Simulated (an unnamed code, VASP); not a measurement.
**Cross-check of Cu2O between VASP and the unnamed code**

One calculation is typed for both programs; each brings its own data sets. How far apart do they land? The structure shown is the end of the unnamed-code relaxation below.

Calculated with the unnamed code; plane waves, with VASP 6.6.1 beside it; PBEsol.

## (1) Set-up

The structure is tetragonal, space group P4_2/nnm (No. 134). The conventional cell has a = 4.180 Å, b = 4.180 Å, c = 4.296 Å, α = 90.00°, β = 90.00°, γ = 90.00°. Nearest to Cu lie 2 O at 1.83 Å. Nearest to O lie 4 Cu at 1.83 Å. Farther neighbours and most contacts between anions are not listed.

## (2) the unnamed code: relaxation, PBEsol

The unnamed code runs on its PAW soft_1 files.

This run makes the geometry at which the two programs are then compared.

Input file input.yaml:

```yaml
crystal:
  lattice:
    - [4.17997107, 0.0, 0.0]
    - [0.0, 4.17997107, 0.0]
    - [0.0, 0.0, 4.247526158]
  atoms:
    - { symbol: Cu, position: [0.25, 0.25, 0.25] }
    - { symbol: Cu, position: [0.25, 0.75, 0.75] }
    - { symbol: Cu, position: [0.75, 0.75, 0.25] }
    - { symbol: Cu, position: [0.75, 0.25, 0.75] }
    - { symbol: O, position: [0.0, 0.0, 0.0] }
    - { symbol: O, position: [0.5, 0.5, 0.5] }
kpoints:
  mp_grid: { grid: [7, 7, 7] }
scf:
  occupations: { method: fermi_dirac, width: 0.02 }
hamiltonian:
  xc: pbesol
  pseudopotentials: { kind: paw, paw: { folder: soft_1 }, xc_functional: pbe }
basis:
  ecutwfc: 600
output:
  forces: true
  stress: true
relax:
  f_tol: 0.005
  max_steps: 70
  cell: { stress_tol: 0.02, p_target: 0, fix: [a, b, alpha, beta, gamma] }
```

Run with:

```sh
$ dft run input.yaml --threads 4 --pin off --max-ram 10240MiB --backend cpu --events-out ev --progress --plain --runs-dir out
```

Numbers of over 12 decimals in the logs are rounded to 6 here.

The program printed:

```text
Engine: dft, aarch64-unknown-linux-gnu
Pseudopotentials: kind: paw
Pseudopotential: Cu, paw, valence charge 19, recommended cutoff 420 eV (normal), soft_1/Cu.paw
Pseudopotential: O, paw, valence charge 6, recommended cutoff 420 eV (normal), soft_1/O.paw
Functional definition: PBEsol
  exchange = pbesol_x
  correlation = pbesol_c
Crystal: 6 atoms, lattice volume = 74.213 Å³
Basis set: ecut = 600 eV, 2501 PW (Γ), exchange–correlation on 72×72×72 points (8 copies of the dense FFT grid, shifted against one another)
Bands: 53, of which v1, the nominal top of the filled ones, is band 44 counted from 1 (43 counted from 0)
Symmetry: 16 space group operations
Space group: P42/nnm (ITA 134), of the structure as read, at distance tolerance 4.2e-5 Å
k-points: 40 of 343
Non-local potential: Cu, projectors of the file, l = 0: 3, l = 1: 2, l = 2: 3, l = 3: 1
Non-local potential: O, projectors of the file, l = 0: 2, l = 1: 2, l = 2: 1
PAW form: soft (Blöchl's): semilocal exchange-correlation on the pseudo side does not see the compensation charge
PAW frozen core: Cu, regenerated for the run's functional, and the local potential with it (the file was generated under x = pbe(κ = 0.804, μ = 0.219515), c = pbe(β = 0.066725))
PAW frozen core: O, regenerated for the run's functional, and the local potential with it (the file was generated under x = pbe(κ = 0.804, μ = 0.219515), c = pbe(β = 0.066725))
PAW one-centre angular grid: Cu, 590 points (default); XC on 64 Gauss nodes
PAW one-centre angular grid: O, 110 points (default); XC on 64 Gauss nodes
Initial density: superposition of atomic densities (chi_scale 0.1, normalization cell, long waves kept (reshape's long-wave potential 0.00 eV rms))
Initial wavefunctions: pseudopotential atomic-orbital guess
Functional: x = pbesol(κ = 0.804, μ = 0.123457), c = pbesol(β = 0.046)
SCF iter   1: F=—  HF=-27474.290816 eV  |F-HF|=—  |Δ(HF+E_count)|=         —  Δρ=8.74e-2  dr2=2.95e0  ethr=3.10e-3  ⟨swp⟩=5.1  Hψ=6840  notcnv=0
preconditioner: auto → Resta (q_TF=auto, 2.807 Å⁻¹)  ε∞=11.4  [insulator: Δε(μ)=0.314 eV  Ē_g=10.012 eV  σ=0.020 eV  W_gap=1.00  n_scr=26 (ndim 8)  ℏωp=32.3 eV  f_vac=0.001  D(μ)=0.00/eV (n_scr^D=0)  ε∞_Penn≈11.4]
SCF iter   2: F=—  HF=-27474.011505 eV  |F-HF|=—  |Δ(HF+E_count)|=   2.79e-1  Δρ=3.17e-2  dr2=4.10e-1  ethr=3.10e-3  ⟨swp⟩=2.0  Hψ=3356  notcnv=0  defer=124
SCF iter   3: F=—  HF=-27474.030239 eV  |F-HF|=—  |Δ(HF+E_count)|=   1.87e-2  Δρ=2.28e-2  dr2=2.33e-1  ethr=4.66e-4  ⟨swp⟩=2.2  Hψ=3253  notcnv=0  defer=124
SCF iter   4: F=—  HF=-27473.983189 eV  |F-HF|=—  |Δ(HF+E_count)|=   4.71e-2  Δρ=3.16e-3  dr2=4.14e-3  ethr=2.65e-4  ⟨swp⟩=2.9  Hψ=3438  notcnv=0  defer=121
SCF iter   5: F=—  HF=-27473.987098 eV  |F-HF|=—  |Δ(HF+E_count)|=   3.91e-3  Δρ=1.34e-3  dr2=1.46e-3  ethr=4.71e-6  ⟨swp⟩=2.0  Hψ=3821  notcnv=0  defer=121
SCF iter   6: F=—  HF=-27473.987491 eV  |F-HF|=—  |Δ(HF+E_count)|=   3.92e-4  Δρ=5.32e-4  dr2=1.65e-4  ethr=1.66e-6  ⟨swp⟩=2.0  Hψ=3279  notcnv=0  defer=121
SCF iter   7: F=—  HF=-27473.987537 eV  |F-HF|=—  |Δ(HF+E_count)|=   4.60e-5  Δρ=1.73e-4  dr2=1.64e-5  ethr=1.88e-7  ⟨swp⟩=2.1  Hψ=3036  notcnv=0  defer=121
SCF iter   8: F=—  HF=-27473.987531 eV  |F-HF|=—  |Δ(HF+E_count)|=   5.91e-6  Δρ=4.06e-5  dr2=6.89e-7  ethr=1.86e-8  ⟨swp⟩=2.0  Hψ=3107  notcnv=0  defer=121
SCF iter   9: F=-27473.987561 eV  HF=-27473.987561 eV  |F-HF|=5.20e-10  |Δ(HF+E_count)|=   3.05e-5  Δρ=6.61e-6  dr2=2.25e-8  ethr=1.14e-10  ⟨swp⟩=4.0  Hψ=7553  notcnv=0
SCF 1 converged in 9 iterations: F = -27473.987561 eV  dr2 = 2.25e-8
  greatest PAW one-centre occupation: 1.000 electrons in one spin orbital (limit 2), on the Cu atom at site 3 (counted from 0), in its partial waves of l = 0
relax step   1: F+E_penalty+E_count = -27473.98756133 eV  Δ(F+E_penalty+E_count) = +0.000e0 eV  max|allowed force component| = 2.361e-28 eV/Å  Δτ_max = 0.0000 Å  P = +1.892 GPa  Ω = 74.213 Å³  fix = [a, b, alpha, beta, gamma]  reactions: a +1.978, b +1.978 GPa  (9 SCF iters, dr2 threshold 1.00e-7 eV, accepted)
[...]
relax step   2: F+E_penalty+E_count = -27473.99035911 eV  Δ(F+E_penalty+E_count) = -2.798e-3 eV  max|allowed force component| = 3.195e-28 eV/Å  Δτ_max = 0.0000 Å  P = +1.279 GPa  Ω = 74.541 Å³  energy of the carried Pulay correction = -3.417e-5 eV  fix = [a, b, alpha, beta, gamma]  reactions: a +1.392, b +1.392 GPa  (6 SCF iters, dr2 threshold 6.00e-7 eV, accepted)
[...]
relax step   3: F+E_penalty+E_count = -27473.99202574 eV  Δ(F+E_penalty+E_count) = -1.667e-3 eV  max|allowed force component| = 3.469e-18 eV/Å  Δτ_max = 0.0000 Å  P = +0.339 GPa  Ω = 75.056 Å³  energy of the carried Pulay correction = -8.772e-5 eV  fix = [a, b, alpha, beta, gamma]  reactions: a +0.499, b +0.499 GPa  (7 SCF iters, dr2 threshold 6.00e-7 eV, accepted)
[...]
relax step   4: F+E_penalty+E_count = -27473.99211243 eV  Δ(F+E_penalty+E_count) = -8.669e-5 eV  max|allowed force component| = 2.414e-28 eV/Å  Δτ_max = 0.0000 Å  P = +0.338 GPa  Ω = 75.056 Å³  fix = [a, b, alpha, beta, gamma]  reactions: a +0.497, b +0.497 GPa  stress off target by 1.93e-2 GPa on what of the cell is left free  SCF on the basis re-selected at this cell (its energy is not comparable with the rows above)  (8 SCF iters)
basis re-selected at this cell: Δ(F+E_penalty+E_count) = -8.669e-5 eV, ΔP = -0.001 GPa vs the last step (what re-selecting the basis moved, of the pressure what is left beyond the Pulay correction that the steps carried, after the strain that the cell walked since its last selection, with what the two solves' SCF thresholds leave and, on support functions, any second-order correction that the steps lacked; it is no m [...]
SCF converged after 8 iterations
Free energy (F): -27473.992112 eV
Harris-Foulkes:  -27473.992112 eV  (|F-HF|=3.64e-12)
Internal energy: -27473.992112 eV  (E = F + TS)
E sigma→0 (E₀):  -27473.992112 eV
Fermi energy:    11.372519 eV
--- Per-component energies (eV) ---
  E_band       = -1828.616527
  E_kinetic    = 1376.052238
  E_local      = -21347.201701  (includes V_loc(G=0)·N_el)
  E_nonlocal   = 3698.521889
  E_hartree    = 9021.952847
  E_xc         = -408.959155
  E_vxc        = -528.139474  (∫ρ·V_xc dr)
  E_paw        = -7443.291589  (= ΣΔE_a)
  E_vpaw       = -3071.756883  (= ΣTr[D̂ρ^β])
  E_aug_tail   = 0.001808  (compensation charges beyond the density's cutoff)
  E_ewald      = -12371.963836
  E_core_change = 0.895386  (= ΣΔE_core)
  E_smearing   = -0.000000  (= −TS)
  E_closure    = 0.000000  (closes the sum)
  Σ components = -27473.992112   (vs F -27473.992112, Δ=0.00e0)
--- Forces (eV/Å), atoms counted from 1 ---
  atom   1  Cu     0.00000000    -0.00000000     0.00000000
  atom   2  Cu     0.00000000    -0.00000000     0.00000000
  atom   3  Cu     0.00000000    -0.00000000    -0.00000000
  atom   4  Cu     0.00000000    -0.00000000     0.00000000
  atom   5  O      0.00000000     0.00000000     0.00000000
  atom   6  O      0.00000000     0.00000000     0.00000000
  max |Σ_I F_I| component: 1.45e-27 eV/Å
--- Stress (GPa, compression-positive) ---
        0.497477       0.000000       0.000000
        0.000000       0.497477       0.000000
        0.000000       0.000000       0.019271
  P = ⅓ Tr σ = 0.3381 GPa (3.381 kbar)
--- Relaxed structure (3 steps of the walk, 3 accepted, 1 SCFs on fresh bases) ---
  F+E_penalty+E_count = -27473.99211243 eV   max|allowed force component| = 2.414e-28 eV/Å   (the final SCF, on the basis selected at the relaxed cell)
  cell:  # Å, volume = 75.0564 Å³
    - [4.17997107, 0.0, 0.0]
    - [0.0, 4.17997107, 0.0]
    - [0.0, 0.0, 4.295770]
  atoms:
    - { symbol: Cu, position: [0.25, 0.25, 0.25] }
    - { symbol: Cu, position: [0.25, 0.750000, 0.75] }
    - { symbol: Cu, position: [0.750000, 0.750000, 0.25] }
    - { symbol: Cu, position: [0.750000, 0.25, 0.75] }
    - { symbol: O, position: [0, 0, 0] }
    - { symbol: O, position: [0.5, 0.5, 0.5] }
```

Together with a second run for the bands (not shown), it took 19 s on 4 threads of Arm Neoverse V2, shared host.

## (3) VASP: single point, PBEsol, pair 1

The same cell, functional, mesh and smearing now go to VASP, with its own data sets.

Lines of VASP's logs that name or quote its potential files are left out.

Input file INCAR:

```
SYSTEM = Cu2O
PREC = Accurate
ENCUT = 600
EDIFF = 1E-06
NELM = 120
ISMEAR = -1
SIGMA = 0.02
LREAL = .FALSE.
ALGO = Normal
GGA = PS
NBANDS = 34
LASPH = .TRUE.
LORBIT = 11
LWAVE = .FALSE.
LCHARG = .FALSE.
ISIF = 2
GGA_COMPAT = .FALSE.
EFERMI = MIDGAP
KPAR = 2
```

Input file POSCAR:

```
Cu2O
1.0
    4.1799710700      0.0000000000      0.0000000000
    0.0000000000      4.1799710700      0.0000000000
    0.0000000000      0.0000000000      4.2957695650
Cu O
4 2
Direct
    0.2500000000      0.2500000000      0.2500000000
    0.2500000000      0.7500000000      0.7500000000
    0.7500000000      0.7500000000      0.2500000000
    0.7500000000      0.2500000000      0.7500000000
    0.0000000000      0.0000000000      0.0000000000
    0.5000000000      0.5000000000      0.5000000000
```

Input file KPOINTS:

```
Automatic mesh
0
Gamma
7 7 7
0 0 0
```

PAW data sets: Cu and O (PBE family, release 64).

Run with:

```sh
$ mpirun -np 2 vasp_std
```

The program printed:

```text
[banner, memory and clock lines left out]
running    2 mpi-ranks, on    1 nodes
 distrk:  each k-point on    1 cores,    2 groups
 distr:  one band on    1 cores,    1 groups

 POSCAR found type information on POSCAR CuO
 POSCAR found :  2 types and       6 ions
|                                                                             |
|               ----> ADVICE to this user running VASP <----                  |
|                                                                             |
|     You enforced a specific xc type in the INCAR file but a different       |
|     [... a line on the potential file left out ...]
|     I HOPE YOU KNOW WHAT YOU ARE DOING!                                     |
|                                                                             |

 LDA part: xc-table for (Slater+PW92), standard interpolation
 POSCAR, INCAR and KPOINTS ok, starting setup
 FFT: planning ... GRIDC
 FFT: planning ... GRID_SOFT
 FFT: planning ... GRID
 WAVECAR not read
 entering main loop
       N       E                     dE             d eps       ncg     rms          rms(c)
DAV:   1     0.552871002053E+03    0.55287E+03   -0.28015E+04  2728   0.291E+03
DAV:   2     0.618040179224E+02   -0.49107E+03   -0.47584E+03  2730   0.506E+02
DAV:   3    -0.296032365241E+02   -0.91407E+02   -0.88148E+02  3764   0.240E+02
DAV:   4    -0.362335265807E+02   -0.66303E+01   -0.65180E+01  4122   0.702E+01
DAV:   5    -0.363244061943E+02   -0.90880E-01   -0.90547E-01  3814   0.101E+01    0.194E+01
DAV:   6    -0.337611399020E+02    0.25633E+01   -0.69801E+01  3592   0.162E+02    0.132E+01
DAV:   7    -0.299025471602E+02    0.38586E+01   -0.16535E+01  3496   0.101E+02    0.326E+00
DAV:   8    -0.300063850948E+02   -0.10384E+00   -0.20843E+00  3710   0.960E+00    0.161E+00
DAV:   9    -0.299776091009E+02    0.28776E-01   -0.11800E-01  3976   0.467E+00    0.809E-01
DAV:  10    -0.299675054009E+02    0.10104E-01   -0.61044E-02  3834   0.459E+00    0.276E-01
DAV:  11    -0.299661576288E+02    0.13478E-02   -0.69877E-03  4262   0.111E+00    0.542E-02
DAV:  12    -0.299661399439E+02    0.17685E-04   -0.73425E-04  3416   0.278E-01    0.300E-02
DAV:  13    -0.299661386595E+02    0.12844E-05   -0.20039E-04  3696   0.213E-01    0.149E-02
DAV:  14    -0.299661353394E+02    0.33202E-05   -0.21640E-05  3600   0.102E-01    0.421E-03
DAV:  15    -0.299661351043E+02    0.23508E-06   -0.69183E-07  1590   0.166E-02
   1 F= -.29966135E+02 E0= -.29966135E+02  d E =-.630399E-08
```

From OUTCAR (step 3):

```text
ion  position               nearest neighbor table
   1  0.250  0.250  0.250-   5 1.83   6 1.83
   2  0.250  0.750  0.750-   5 1.83   6 1.83
   3  0.750  0.750  0.250-   5 1.83   6 1.83
   4  0.750  0.250  0.750-   5 1.83   6 1.83
   5  0.000  0.000  0.000-   1 1.83   2 1.83   3 1.83   4 1.83
   6  0.500  0.500  0.500-   1 1.83   2 1.83   3 1.83   4 1.83

  LATTYP: Found a simple tetragonal cell.
 ALAT       =     4.1799710700
 C/A-ratio  =     1.0277031810

 Subroutine GETGRP returns: Found 16 space group operations
 (whereof  8 operations were pure point group operations)

The static configuration has the point symmetry D_2d.
 The point group associated with its full space group is D_4h.

 Found     40 irreducible k-points:

   k-points           NKPTS =     40   k-points in BZ     NKDIM =     40   number of bands    NBANDS=     34

   dimension x,y,z NGX =    36 NGY =   36 NGZ =   36
   dimension x,y,z NGXF=    72 NGYF=   72 NGZF=   72

   ENCUT  =  600.0 eV  44.10 Ry    6.64 a.u.   8.35  8.35  8.58*2*pi/ulx,y,z

   NELECT =      56.0000    total number of electrons

 k-points in reciprocal lattice and weights: Automatic mesh
   0.00000000  0.00000000  0.00000000       0.003
   0.14285714  0.00000000  0.00000000       0.012
   0.28571429  0.00000000  0.00000000       0.012
   0.42857143  0.00000000  0.00000000       0.012
   0.14285714  0.14285714  0.00000000       0.012
   0.28571429  0.14285714  0.00000000       0.023
   0.42857143  0.14285714  0.00000000       0.023
   0.28571429  0.28571429  0.00000000       0.012
   0.42857143  0.28571429  0.00000000       0.023
[...]
0.42857143  0.28571429  0.42857143       0.047
   0.42857143  0.42857143  0.42857143       0.023

 average (electrostatic) potential at core
       1 -65.6809       2 -65.6809       3 -65.6809       4 -65.6809       5 -71.8161
       6 -71.8161

 E-fermi :   5.2502

 k-point     1 :       0.0000    0.0000    0.0000
  band No.  band energies     occupation
    ...
     24       3.3160      2.00000
     25       3.3160      2.00000
     26       4.8928      2.00000
     27       4.9667      2.00000
     28       4.9667      2.00000
     29       5.5148      0.00000
     30       5.9040      0.00000
     31       6.1497      0.00000
     32      12.7626      0.00000
     33      13.1611      0.00000
    ...

 k-point     2 :       0.1429    0.0000    0.0000
  band No.  band energies     occupation
    ...
     24       3.2694      2.00000
     25       3.2959      2.00000
     26       4.1994      2.00000
     27       4.8437      2.00000
     28       4.9098      2.00000
     29       5.6952      0.00000
     30       6.3082      0.00000
     31       6.9209      0.00000
     32      12.6593      0.00000
     33      12.7091      0.00000
    ...

 k-point     3 :       0.2857    0.0000    0.0000
  band No.  band energies     occupation
    ...
     24       3.3323      2.00000
     25       3.3694      2.00000
     26       3.3964      2.00000
     27       4.7052      2.00000
     28       4.7498      2.00000
     29       6.2010      0.00000
     30       7.1950      0.00000
     31       7.6857      0.00000
     32      11.5440      0.00000
     33      12.4300      0.00000
    ...

  Total        0.6087144      0.6087144      0.4098327      0.0000000      0.0000000     -0.0000000
  in kB       12.9938132     12.9938132      8.7484209      0.0000000      0.0000000     -0.0000000
  external PRESSURE =      11.5786824 kB  Pullay stress =       0.0000000 kB

  energy-cutoff  :      600.00
  volume of cell :       75.06
      direct lattice vectors                 reciprocal lattice vectors
     4.179971070  0.000000000  0.000000000     0.239236106  0.000000000  0.000000000
     0.000000000  4.179971070  0.000000000     0.000000000  0.239236106  0.000000000
     0.000000000  0.000000000  4.295769565     0.000000000  0.000000000  0.232787161

 POSITION                                       TOTAL-FORCE (eV/Angst)
 -----------------------------------------------------------------------------------
      1.04499      1.04499      1.07394        -0.000000      0.000000      0.000000
      1.04499      3.13498      3.22183        -0.000000      0.000000     -0.000000
      3.13498      3.13498      1.07394         0.000000     -0.000000     -0.000000
      3.13498      1.04499      3.22183         0.000000     -0.000000     -0.000000
      0.00000      0.00000      0.00000         0.000000      0.000000     -0.000000
      2.08999      2.08999      2.14788         0.000000      0.000000     -0.000000
 -----------------------------------------------------------------------------------
    total drift:                                0.000000      0.000000      0.000000

  FREE ENERGIE OF THE ION-ELECTRON SYSTEM (eV)
  ---------------------------------------------------
  free  energy   TOTEN  =       -29.9661351043 eV

  energy  without entropy=      -29.9661350980  energy(sigma->0) =      -29.96613510

 total charge
# of ion       s       p       d       tot
------------------------------------------
    1        0.439   0.351   9.224  10.015
    2        0.439   0.351   9.224  10.015
    3        0.439   0.351   9.224  10.015
    4        0.439   0.351   9.224  10.015
    5        1.535   3.485   0.000   5.020
    6        1.535   3.485   0.000   5.020
--------------------------------------------------
tot          4.826   8.375  36.898  50.098

[... 3 further parts left out ...]
```

This run has no spin polarisation, so a moment on Cu, if there is one, isn't seen.

## (4) Side by side

Known differences besides the potentials themselves: the data sets hold 88 valence electrons in the unnamed code (on its PAW soft_1 files) and 56 in VASP; the unnamed code makes its cores anew for this functional, VASP keeps those of its PBE data sets; the unnamed code's pressure holds a Pulay correction, VASP's none. Total energies have different zeros and are not compared.

Both answers:

| quantity | unnamed code | VASP | difference |
| --- | --- | --- | --- |
| pressure (GPa) | 0.34 | 1.16 | -0.82 |
| gap on the k mesh (eV) | 0.539 | 0.548 | -0.009 |

A gap on the mesh is an upper bound, since the band edges may lie between its points.

## (5) the unnamed code: relaxation, PBEsol

This run makes the geometry at which the two programs are then compared. The cell compared in this pair holds 74.56 Å³, against 75.06 Å³ for the pair before.

The structure compared here is the end of the unnamed-code relaxation.

Edit input.yaml of step 2 so:

```diff
@@ -2,5 +2,5 @@
   lattice:
-    - [4.17997107, 0.0, 0.0]
-    - [0.0, 4.17997107, 0.0]
-    - [0.0, 0.0, 4.247526158]
+    - [4.09552721, 0.0, 0.0]
+    - [0.0, 4.09552721, 0.0]
+    - [0.0, 0.0, 4.298192474]
   atoms:
@@ -24,2 +24,6 @@
   stress: true
+  write_density: true
+  write_potential: true
+  elf: true
+  volumetric_format: npy
 relax:
```

Run with:

```sh
$ dft run input.yaml --threads 4 --pin off --max-ram 10240MiB --backend cpu --events-out ev --progress --plain --runs-dir out
```

The program printed:

```text
[...]
Crystal: 6 atoms, lattice volume = 72.095 Å³
Basis set: ecut = 600 eV, 2413 PW (Γ), exchange–correlation on 72×72×72 points (8 copies of the dense FFT grid, shifted against one another)
Bands: 53, of which v1, the nominal top of the filled ones, is band 44 counted from 1 (43 counted from 0)
Symmetry: 16 space group operations
[...]
k-points: 40 of 343
[...]
cell:  # Å, volume = 74.5552 Å³
    - [4.09552721, 0.0, 0.0]
    - [0.0, 4.09552721, 0.0]
    - [0.0, 0.0, 4.444860]
  atoms:
    - { symbol: Cu, position: [0.25, 0.25, 0.250000] }
    - { symbol: Cu, position: [0.25, 0.75, 0.750000] }
    - { symbol: Cu, position: [0.75, 0.75, 0.250000] }
    - { symbol: Cu, position: [0.75, 0.25, 0.750000] }
    - { symbol: O, position: [0, 0, 0] }
    - { symbol: O, position: [0.5, 0.5, 0.500000] }
[key lines of the parts left out:]
SCF converged after 8 iterations
Free energy (F): -27473.973936 eV
Fermi energy:    11.511401 eV
P = ⅓ Tr σ = 0.9497 GPa (9.497 kbar)
```

Together with a second run for the bands (not shown), it took 23 s on 4 threads of Arm Neoverse V2, shared host.

(Part 1 of 2 ends here.)

[Lines on the potential files, build, host, timing and source positions are cut from VASP's logs without a mark.]

[Logs are printed without paths, hosts, clocks, repeated set-up lines and the standing remarks that a program may print on its own settings, such as how far it seeks lower states.]

[Hosts, paths, dates, database ids (printed as entryN), source tags and the programs' standing remarks are cut or masked in the printed files.]

[VASP runs that did not converge can be left out without a line of their own.]
